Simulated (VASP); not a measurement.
# LaBi: the relaxed cell at several levels of theory

How much does the relaxed cell of LaBi depend on the functional? The starting structure is a computed structure from the Materials Project. The first relaxation on each setting starts from this cell expanded by 3 % in volume.

Calculated with VASP 6.6.1; Kohn-Sham DFT with plane waves and PAW; PBEsol, LDA, PBE, PBEsol + D3(BJ), r2SCAN, r2SCAN + rVV10, optB86b-vdW and SCAN.

### 1. The structure

It takes space group Fm-3m (No. 225, cubic). Conventional cell: a = 6.663 Å, b = 6.663 Å, c = 6.663 Å, α = 90.00°, β = 90.00°, γ = 90.00°. Nearest to Bi lie 6 La at 3.33 Å. Nearest to La lie 6 Bi at 3.33 Å. Farther neighbours are not listed.

### 2. Relaxation with PBEsol

PBEsol restores the gradient expansion of exchange and is tuned for the cells of solids. This run starts from the cell of an earlier relaxation, which isn't shown; the restart sets up the plane waves anew.

Input file INCAR:

```
SYSTEM = LaBi
PREC = Accurate
ENCUT = 450
EDIFF = 1E-06
NELM = 100
ISMEAR = 1
SIGMA = 0.15
LREAL = .FALSE.
ALGO = Normal
GGA = PS
NBANDS = 19
LASPH = .TRUE.
LORBIT = 11
LWAVE = .FALSE.
LCHARG = .FALSE.
KPAR = 4
IBRION = 2
NSW = 50
ISIF = 3
EDIFFG = -0.006
```

Input file POSCAR:

```
LaBi
1.0
    0.0000000000      3.2769187979      3.2769187979
    3.2769187979      0.0000000000      3.2769187979
    3.2769187979      3.2769187979      0.0000000000
Bi La
1 1
Direct
    0.0000000000      0.0000000000      0.0000000000
    0.5000000000      0.5000000000      0.5000000000
```

Input file KPOINTS:

```
Automatic mesh
0
Gamma
12 12 12
0 0 0
```

PAW data sets: Bi_d and La (PBE family, release 64).

Launch:

```console
mpirun -np 4 vasp_std
```

Output:

```text
[banner, memory and clock lines left out]
running    4 mpi-ranks, on    1 nodes
 distrk:  each k-point on    1 cores,    4 groups
 distr:  one band on    1 cores,    1 groups

 POSCAR found type information on POSCAR BiLa
 POSCAR found :  2 types and       2 ions
|                                                                             |
|               ----> ADVICE to this user running VASP <----                  |
|                                                                             |
|     You enforced a specific xc type in the INCAR file but a different       |
|     [... a line on the potential file left out ...]
|     I HOPE YOU KNOW WHAT YOU ARE DOING!                                     |
|                                                                             |

 LDA part: xc-table for (Slater+PW92), standard interpolation
 POSCAR, INCAR and KPOINTS ok, starting setup
 FFT: planning ... GRIDC
 FFT: planning ... GRID_SOFT
 FFT: planning ... GRID
 WAVECAR not read
 entering main loop
       N       E                     dE             d eps       ncg     rms          rms(c)
DAV:   1     0.264737343342E+03    0.26474E+03   -0.10610E+04  2768   0.171E+03
DAV:   2     0.181697351556E+02   -0.24657E+03   -0.24000E+03  3416   0.363E+02
DAV:   3    -0.938890671397E+01   -0.27559E+02   -0.27102E+02  3587   0.159E+02
DAV:   4    -0.117087626177E+02   -0.23199E+01   -0.21536E+01  5225   0.354E+01
DAV:   5    -0.118365563186E+02   -0.12779E+00   -0.12775E+00  3991   0.585E+00    0.287E+00
DAV:   6    -0.118005092004E+02    0.36047E-01   -0.30205E-01  5412   0.341E+00    0.154E+00
DAV:   7    -0.117767366427E+02    0.23773E-01   -0.62127E-02  4456   0.265E+00    0.420E-01
DAV:   8    -0.117777144912E+02   -0.97785E-03   -0.56975E-03  4773   0.565E-01    0.221E-01
DAV:   9    -0.117786446270E+02   -0.93014E-03   -0.31059E-03  4336   0.354E-01    0.573E-02
DAV:  10    -0.117788308391E+02   -0.18621E-03   -0.61297E-04  5000   0.127E-01    0.419E-02
DAV:  11    -0.117789138740E+02   -0.83035E-04   -0.25381E-04  4304   0.700E-02    0.211E-02
DAV:  12    -0.117789371449E+02   -0.23271E-04   -0.10066E-04  5024   0.443E-02    0.108E-02
DAV:  13    -0.117789409624E+02   -0.38176E-05   -0.25048E-05  4472   0.251E-02    0.210E-03
DAV:  14    -0.117789412530E+02   -0.29055E-06   -0.27768E-06  4456   0.761E-03
   1 F= -.11778941E+02 E0= -.11779003E+02  d E =-.117789E+02
 curvature:   0.00 expect dE= 0.000E+00 dE for cont linesearch  0.000E+00
 trial: gam= 0.00000 g(F)=  0.555E-59 g(S)=  0.820E-07 ort = 0.000E+00 (trialstep = 0.100E+01)
 search vector abs. value=  0.821E-07
 reached required accuracy - stopping structural energy minimisation
```

Wall time 16 s (4 MPI ranks of Intel Xeon 6975P-C (Granite Rapids), shared host); peak memory 0.96 GiB.

Lines that name or quote the potential files are left out of all logs, and their timing lines are given in words.

Parts of OUTCAR (step 2):

```text
ion  position               nearest neighbor table
   1  0.000  0.000  0.000-   2 3.28   2 3.28   2 3.28   2 3.28   2 3.28   2 3.28
   2  0.500  0.500  0.500-   1 3.28   1 3.28   1 3.28   1 3.28   1 3.28   1 3.28

  LATTYP: Found a face centered cubic cell.
 ALAT       =     6.5538375958

 Subroutine GETGRP returns: Found 48 space group operations
 (whereof 48 operations were pure point group operations)

The static configuration has the point symmetry O_h .

 Found     72 irreducible k-points:

   k-points           NKPTS =     72   k-points in BZ     NKDIM =     72   number of bands    NBANDS=     19

   dimension x,y,z NGX =    32 NGY =   32 NGZ =   32
   dimension x,y,z NGXF=    64 NGYF=   64 NGZF=   64

   ENCUT  =  450.0 eV  33.07 Ry    5.75 a.u.   8.02  8.02  8.02*2*pi/ulx,y,z

   NELECT =      26.0000    total number of electrons

 k-points in reciprocal lattice and weights: Automatic mesh
   0.00000000  0.00000000  0.00000000       0.001
   0.08333333  0.00000000  0.00000000       0.005
   0.16666667  0.00000000  0.00000000       0.005
   0.25000000  0.00000000  0.00000000       0.005
   0.33333333  0.00000000  0.00000000       0.005
   0.41666667  0.00000000  0.00000000       0.005
   0.50000000  0.00000000  0.00000000       0.002
   0.08333333  0.08333333  0.00000000       0.003
   0.16666667  0.08333333  0.00000000       0.014
[...]
-0.33333333  0.50000000  0.16666667       0.007
  -0.25000000  0.50000000  0.25000000       0.003

 average (electrostatic) potential at core
       1-102.6201       2 -97.2110

 E-fermi :   6.9019

 k-point     1 :       0.0000    0.0000    0.0000
  band No.  band energies     occupation
    ...
      6     -14.7212      2.00000
      7      -9.4465      2.00000
      8      -9.4465      2.00000
      9      -9.4465      2.00000
     10      -3.6579      2.00000
     11       7.1312     -0.05272
     12       7.1312     -0.05272
     13       7.1312     -0.05272
     14       8.0602     -0.00000
     15       8.0602     -0.00000
    ...

 k-point     2 :       0.0833    0.0000    0.0000
  band No.  band energies     occupation
    ...
      9      -9.4440      2.00000
     10      -3.5911      2.00000
     11       6.6255      2.02567
     12       6.8672      1.38083
     13       6.8672      1.38083
     14       8.0955     -0.00000
     15       8.1472     -0.00000
     16       8.1472     -0.00000
     17       8.7911     -0.00000
     18       8.9349     -0.00000
    ...

 k-point     3 :       0.1667    0.0000    0.0000
  band No.  band energies     occupation
    ...
      9      -9.4369      2.00000
     10      -3.4062      2.00000
     11       5.7259      2.00000
     12       6.3635      2.00000
     13       6.3635      2.00000
     14       8.1026     -0.00000
     15       8.3359     -0.00000
     16       8.3359     -0.00000
     17       8.9222     -0.00000
     18       8.9885     -0.00000
    ...

  Total        0.0010645      0.0010645      0.0010645      0.0000000      0.0000000     -0.0000000
  in kB        0.0242340      0.0242340      0.0242340      0.0000000      0.0000000     -0.0000000
  external PRESSURE =       0.0242340 kB  Pullay stress =       0.0000000 kB

  energy-cutoff  :      450.00
  volume of cell :       70.38
      direct lattice vectors                 reciprocal lattice vectors
     0.000000000  3.276918798  3.276918798    -0.152582359  0.152582359  0.152582359
     3.276918798  0.000000000  3.276918798     0.152582359 -0.152582359  0.152582359
     3.276918798  3.276918798  0.000000000     0.152582359  0.152582359 -0.152582359

 POSITION                                       TOTAL-FORCE (eV/Angst)
 -----------------------------------------------------------------------------------
      0.00000      0.00000      0.00000        -0.000000      0.000000     -0.000000
      3.27692      3.27692      3.27692         0.000000     -0.000000      0.000000
 -----------------------------------------------------------------------------------
    total drift:                                0.000000     -0.000000     -0.000000

  FREE ENERGIE OF THE ION-ELECTRON SYSTEM (eV)
  ---------------------------------------------------
  free  energy   TOTEN  =       -11.7789412530 eV

  energy  without entropy=      -11.7791256330  energy(sigma->0) =      -11.77900271

 reached required accuracy - stopping structural energy minimisation

 total charge
# of ion       s       p       d       f       tot
--------------------------------------------------
    1        1.433   1.727   9.880   0.000  13.041
    2        2.029   5.629   0.704   0.121   8.482
--------------------------------------------------
tot          3.462   7.356  10.584   0.121  21.523

[... 3 further parts left out ...]
```

CONTCAR:

```
LaBi
   1.00000000000000
     0.0000000000000000    3.2769187979000001    3.2769187979000001
     3.2769187979000001    0.0000000000000000    3.2769187979000001
     3.2769187979000001    3.2769187979000001    0.0000000000000000
  Bi              La
     1     1
Direct
     0.0000000000000000    0.0000000000000000    0.0000000000000000
     0.5000000000000000    0.5000000000000000    0.5000000000000000
```

The PAW data sets were made with PBE, which is usual practice but a small mismatch for other functionals. The run keeps the 48 symmetry operations of its start, so it cannot find a distortion of lower symmetry.

With PBEsol the relaxed cell holds 35.188 Å³ an atom, -4.84 % against the starting cell, with a = 6.554 Å. Pressures at 0.985 and 1.015 times this volume, from two more relaxations that aren't shown, give a bulk modulus of 53.0 GPa.

### 3. Relaxation with LDA

LDA, the lowest rung, knows the local density alone. This run starts from the cell of an earlier relaxation, which isn't shown; the restart sets up the plane waves anew.

INCAR: that of step 2 with these lines changed.

```diff
@@ -9,3 +9,3 @@
 ALGO = Normal
-GGA = PS
+GGA = CA
 NBANDS = 19
```

Input file POSCAR:

```
LaBi
1.0
    0.0000000000      3.2516227125      3.2516227125
    3.2516227125      0.0000000000      3.2516227125
    3.2516227125      3.2516227125      0.0000000000
Bi La
1 1
Direct
    0.0000000000      0.0000000000      0.0000000000
    0.5000000000      0.5000000000      0.5000000000
```

KPOINTS is that of step 2.

The projector-augmented-wave data sets are Bi_d and La (LDA family, release 64).

Launch:

```console
mpirun -np 4 vasp_std
```

Output:

```text
[banner, memory and clock lines left out]
running    4 mpi-ranks, on    1 nodes
[...]
LDA part: xc-table for (Slater(with rela. corr.)+CA(PZ))
 , standard interpolation
 POSCAR, INCAR and KPOINTS ok, starting setup
[...]
entering main loop
       N       E                     dE             d eps       ncg     rms          rms(c)
DAV:   1     0.261722038041E+03    0.26172E+03   -0.10664E+04  2776   0.175E+03
DAV:   2     0.179718322980E+02   -0.24375E+03   -0.23721E+03  3296   0.358E+02
DAV:   3    -0.101967989391E+02   -0.28169E+02   -0.27483E+02  3637   0.159E+02
DAV:   4    -0.122707495048E+02   -0.20740E+01   -0.20464E+01  5166   0.346E+01
[...]
DAV:  10    -0.122966535336E+02   -0.46411E-05   -0.87125E-05  5072   0.803E-02    0.114E-02
DAV:  11    -0.122966553508E+02   -0.18172E-05   -0.10466E-05  4248   0.231E-02    0.383E-03
DAV:  12    -0.122966554411E+02   -0.90266E-07   -0.81904E-07  2960   0.659E-03
   1 F= -.12296655E+02 E0= -.12296761E+02  d E =-.122967E+02
[...]
reached required accuracy - stopping structural energy minimisation
```

Run time: 16 s. Hardware: 4 MPI ranks; peak memory 0.86 GiB; 52 s of CPU time.

From OUTCAR (step 3):

```text
  Total       -0.0013944     -0.0013944     -0.0013944      0.0000000      0.0000000     -0.0000000
  in kB       -0.0324914     -0.0324914     -0.0324914      0.0000000      0.0000000     -0.0000000
  external PRESSURE =      -0.0324914 kB  Pullay stress =       0.0000000 kB

 POSITION                                       TOTAL-FORCE (eV/Angst)
 -----------------------------------------------------------------------------------
      0.00000      0.00000      0.00000        -0.000000     -0.000000     -0.000000
      3.25162      3.25162      3.25162         0.000000      0.000000      0.000000
 -----------------------------------------------------------------------------------
    total drift:                                0.000000     -0.000000     -0.000000

  FREE ENERGIE OF THE ION-ELECTRON SYSTEM (eV)
  ---------------------------------------------------
  free  energy   TOTEN  =       -12.2966554411 eV

  energy  without entropy=      -12.2969712404  energy(sigma->0) =      -12.29676071

[... 2 parts as in an earlier step ...]

[... 2 further parts left out ...]
[key lines of the parts left out:]
E-fermi :   7.0337
```

With LDA the relaxed cell holds 34.380 Å³ an atom, -7.03 % against the starting cell, with a = 6.503 Å. That is -2.30 % from PBEsol. Pressures at 0.985 and 1.015 times this volume, from two more relaxations that aren't shown, give a bulk modulus of 56.6 GPa.

### 4. Relaxation with PBE

PBE, the usual starting point, adds the gradient of the density. This run starts from the cell of an earlier relaxation, which isn't shown; the restart sets up the plane waves anew.

INCAR: that of step 3 with these lines changed.

```diff
@@ -9,3 +9,3 @@
 ALGO = Normal
-GGA = CA
+GGA = PE
 NBANDS = 19
```

Input file POSCAR:

```
LaBi
1.0
    0.0000000000      3.3284774624      3.3284774624
    3.3284774624      0.0000000000      3.3284774624
    3.3284774624      3.3284774624      0.0000000000
Bi La
1 1
Direct
    0.0000000000      0.0000000000      0.0000000000
    0.5000000000      0.5000000000      0.5000000000
```

KPOINTS is that of step 3.

PAW data sets: Bi_d and La (PBE family, release 64).

Launch:

```console
mpirun -np 4 vasp_std
```

Output:

```text
[banner, memory and clock lines left out]
running    4 mpi-ranks, on    1 nodes
[...]
LDA part: xc-table for (Slater+PW92), standard interpolation
 POSCAR, INCAR and KPOINTS ok, starting setup
[...]
entering main loop
       N       E                     dE             d eps       ncg     rms          rms(c)
DAV:   1     0.267310650458E+03    0.26731E+03   -0.10576E+04  2768   0.168E+03
DAV:   2     0.187899172689E+02   -0.24852E+03   -0.24241E+03  3440   0.359E+02
DAV:   3    -0.857397366439E+01   -0.27364E+02   -0.27042E+02  3472   0.157E+02
DAV:   4    -0.108124748533E+02   -0.22385E+01   -0.22007E+01  5210   0.356E+01
[...]
DAV:  10    -0.109130017564E+02    0.46161E-04   -0.24975E-04  4733   0.156E-01    0.158E-02
DAV:  11    -0.109130078661E+02   -0.61097E-05   -0.22661E-05  4472   0.389E-02    0.365E-03
DAV:  12    -0.109130077464E+02    0.11974E-06   -0.38075E-06  3357   0.161E-02
   1 F= -.10913008E+02 E0= -.10913109E+02  d E =-.109130E+02
[...]
reached required accuracy - stopping structural energy minimisation
```

Wall time 26 s (4 MPI ranks); peak memory 1.1 GiB; 90 s of CPU time.

Parts of OUTCAR (step 4):

```text
  Total       -0.0031648     -0.0031648     -0.0031648      0.0000000     -0.0000000      0.0000000
  in kB       -0.0687532     -0.0687532     -0.0687532      0.0000000     -0.0000000      0.0000000
  external PRESSURE =      -0.0687532 kB  Pullay stress =       0.0000000 kB

 POSITION                                       TOTAL-FORCE (eV/Angst)
 -----------------------------------------------------------------------------------
      0.00000      0.00000      0.00000        -0.000000     -0.000000     -0.000000
      3.32848      3.32848      3.32848         0.000000      0.000000      0.000000
 -----------------------------------------------------------------------------------
    total drift:                                0.000000      0.000000      0.000000

  FREE ENERGIE OF THE ION-ELECTRON SYSTEM (eV)
  ---------------------------------------------------
  free  energy   TOTEN  =       -10.9130077464 eV

  energy  without entropy=      -10.9133103807  energy(sigma->0) =      -10.91310862

[... 2 parts as in an earlier step ...]

[... 2 further parts left out ...]
[key lines of the parts left out:]
E-fermi :   6.6145
```

With PBE the relaxed cell holds 36.875 Å³ an atom, -0.28 % against the starting cell, with a = 6.657 Å. That is +4.79 % from PBEsol. Pressures at 0.985 and 1.015 times this volume, from two more relaxations that aren't shown, give a bulk modulus of 47.5 GPa.

### 5. Relaxation with PBEsol + D3(BJ)

D3 with Becke-Johnson damping keeps a finite attraction at short range. This run starts from the cell of an earlier relaxation, which isn't shown; the restart sets up the plane waves anew.

INCAR: that of step 4 with these lines changed.

```diff
@@ -9,3 +9,4 @@
 ALGO = Normal
-GGA = PE
+GGA = PS
+IVDW = 12
 NBANDS = 19
```

Input file POSCAR:

```
LaBi
1.0
    0.0000000000      3.2286388477      3.2286388477
    3.2286388477      0.0000000000      3.2286388477
    3.2286388477      3.2286388477      0.0000000000
Bi La
1 1
Direct
    0.0000000000      0.0000000000      0.0000000000
    0.5000000000      0.5000000000      0.5000000000
```

KPOINTS is that of step 4.

Launch:

```console
mpirun -np 4 vasp_std
```

Output:

```text
[banner, memory and clock lines left out]
running    4 mpi-ranks, on    1 nodes
[...]
[... a notice as in an earlier step ...]

 LDA part: xc-table for (Slater+PW92), standard interpolation
 POSCAR, INCAR and KPOINTS ok, starting setup
[...]
entering main loop
       N       E                     dE             d eps       ncg     rms          rms(c)
DAV:   1     0.267880886431E+03    0.26788E+03   -0.10627E+04  2744   0.173E+03
DAV:   2     0.198405123877E+02   -0.24804E+03   -0.24093E+03  3304   0.364E+02
DAV:   3    -0.925579020343E+01   -0.29096E+02   -0.28014E+02  3550   0.160E+02
DAV:   4    -0.116803336541E+02   -0.24245E+01   -0.23594E+01  5160   0.366E+01
[...]
DAV:  12    -0.117546491912E+02   -0.13223E-04   -0.79066E-05  5112   0.379E-02    0.796E-03
DAV:  13    -0.117546505472E+02   -0.13560E-05   -0.14718E-05  4352   0.209E-02    0.755E-04
DAV:  14    -0.117546506903E+02   -0.14310E-06   -0.13681E-06  3704   0.608E-03
   1 F= -.12793107E+02 E0= -.12793174E+02  d E =-.127931E+02
[...]
N       E                     dE             d eps       ncg     rms          rms(c)
DAV:   1    -0.117572045653E+02   -0.25540E-02   -0.21519E-02  4125   0.183E+00    0.139E-01
DAV:   2    -0.117565764126E+02    0.62815E-03   -0.15197E-03  4471   0.541E-01    0.547E-02
DAV:   3    -0.117564624709E+02    0.11394E-03   -0.53107E-04  4262   0.286E-01    0.609E-03
DAV:   4    -0.117564621597E+02    0.31115E-06   -0.21546E-05  4594   0.442E-02    0.472E-03
DAV:   5    -0.117564610879E+02    0.10718E-05   -0.41412E-06  3878   0.170E-02    0.260E-03
DAV:   6    -0.117564601869E+02    0.90104E-06   -0.12223E-06  2875   0.101E-02
   2 F= -.12793111E+02 E0= -.12793178E+02  d E =-.428801E-05
 trial-energy change:   -0.000004  1 .order   -0.000014   -0.000040    0.000011
 step:   0.4865(harm=  0.7817)  dis= 0.00000  next Energy=   -12.793115 (dE=-0.847E-05)
 reached required accuracy - stopping structural energy minimisation
```

The job ended after 21 s (4 MPI ranks; peak memory 1 GiB; 75 s of CPU time).

Parts of OUTCAR (step 5):

```text
 Edisp (eV)   -1.03846

 Edisp (eV)   -1.03665

  Total      -0.00653    -0.00653    -0.00653    -0.00000    -0.00000    -0.00000
  in kB      -0.15517    -0.15517    -0.15517    -0.00000    -0.00000    -0.00000
  external pressure =       -0.16 kB  Pullay stress =        0.00 kB

 POSITION                                       TOTAL-FORCE (eV/Angst)
 -----------------------------------------------------------------------------------
      3.23046      6.46092      3.23046         0.000000     -0.000000     -0.000000
      3.23046      3.23046      3.23046         0.000000      0.000000      0.000000
 -----------------------------------------------------------------------------------
    total drift:                               -0.000000     -0.000000     -0.000000

  FREE ENERGIE OF THE ION-ELECTRON SYSTEM (eV)
  ---------------------------------------------------
  free  energy   TOTEN  =       -12.7931110184 eV

  energy  without entropy=      -12.7933130607  energy(sigma->0) =      -12.79317837

[... 2 parts as in an earlier step ...]

[... 2 further parts left out ...]
[key lines of the parts left out:]
E-fermi :   7.3242
```

With PBEsol + D3(BJ) the relaxed cell holds 33.713 Å³ an atom, -8.83 % against the starting cell, with a = 6.461 Å. That is -4.19 % from PBEsol. Pressures at 0.985 and 1.015 times this volume, from two more relaxations that aren't shown, give a bulk modulus of 58.2 GPa.

(Continued in part 2 of 2.)

[Lines on the potential files, build, host, timing and source positions are cut from VASP's logs without a mark.]

[Logs are printed without paths, hosts, clocks, repeated set-up lines and the standing remarks that a program may print on its own settings, such as how far it seeks lower states.]

[Hosts, paths, dates, database ids (printed as entryN), source tags and the programs' standing remarks are cut or masked in the printed files.]
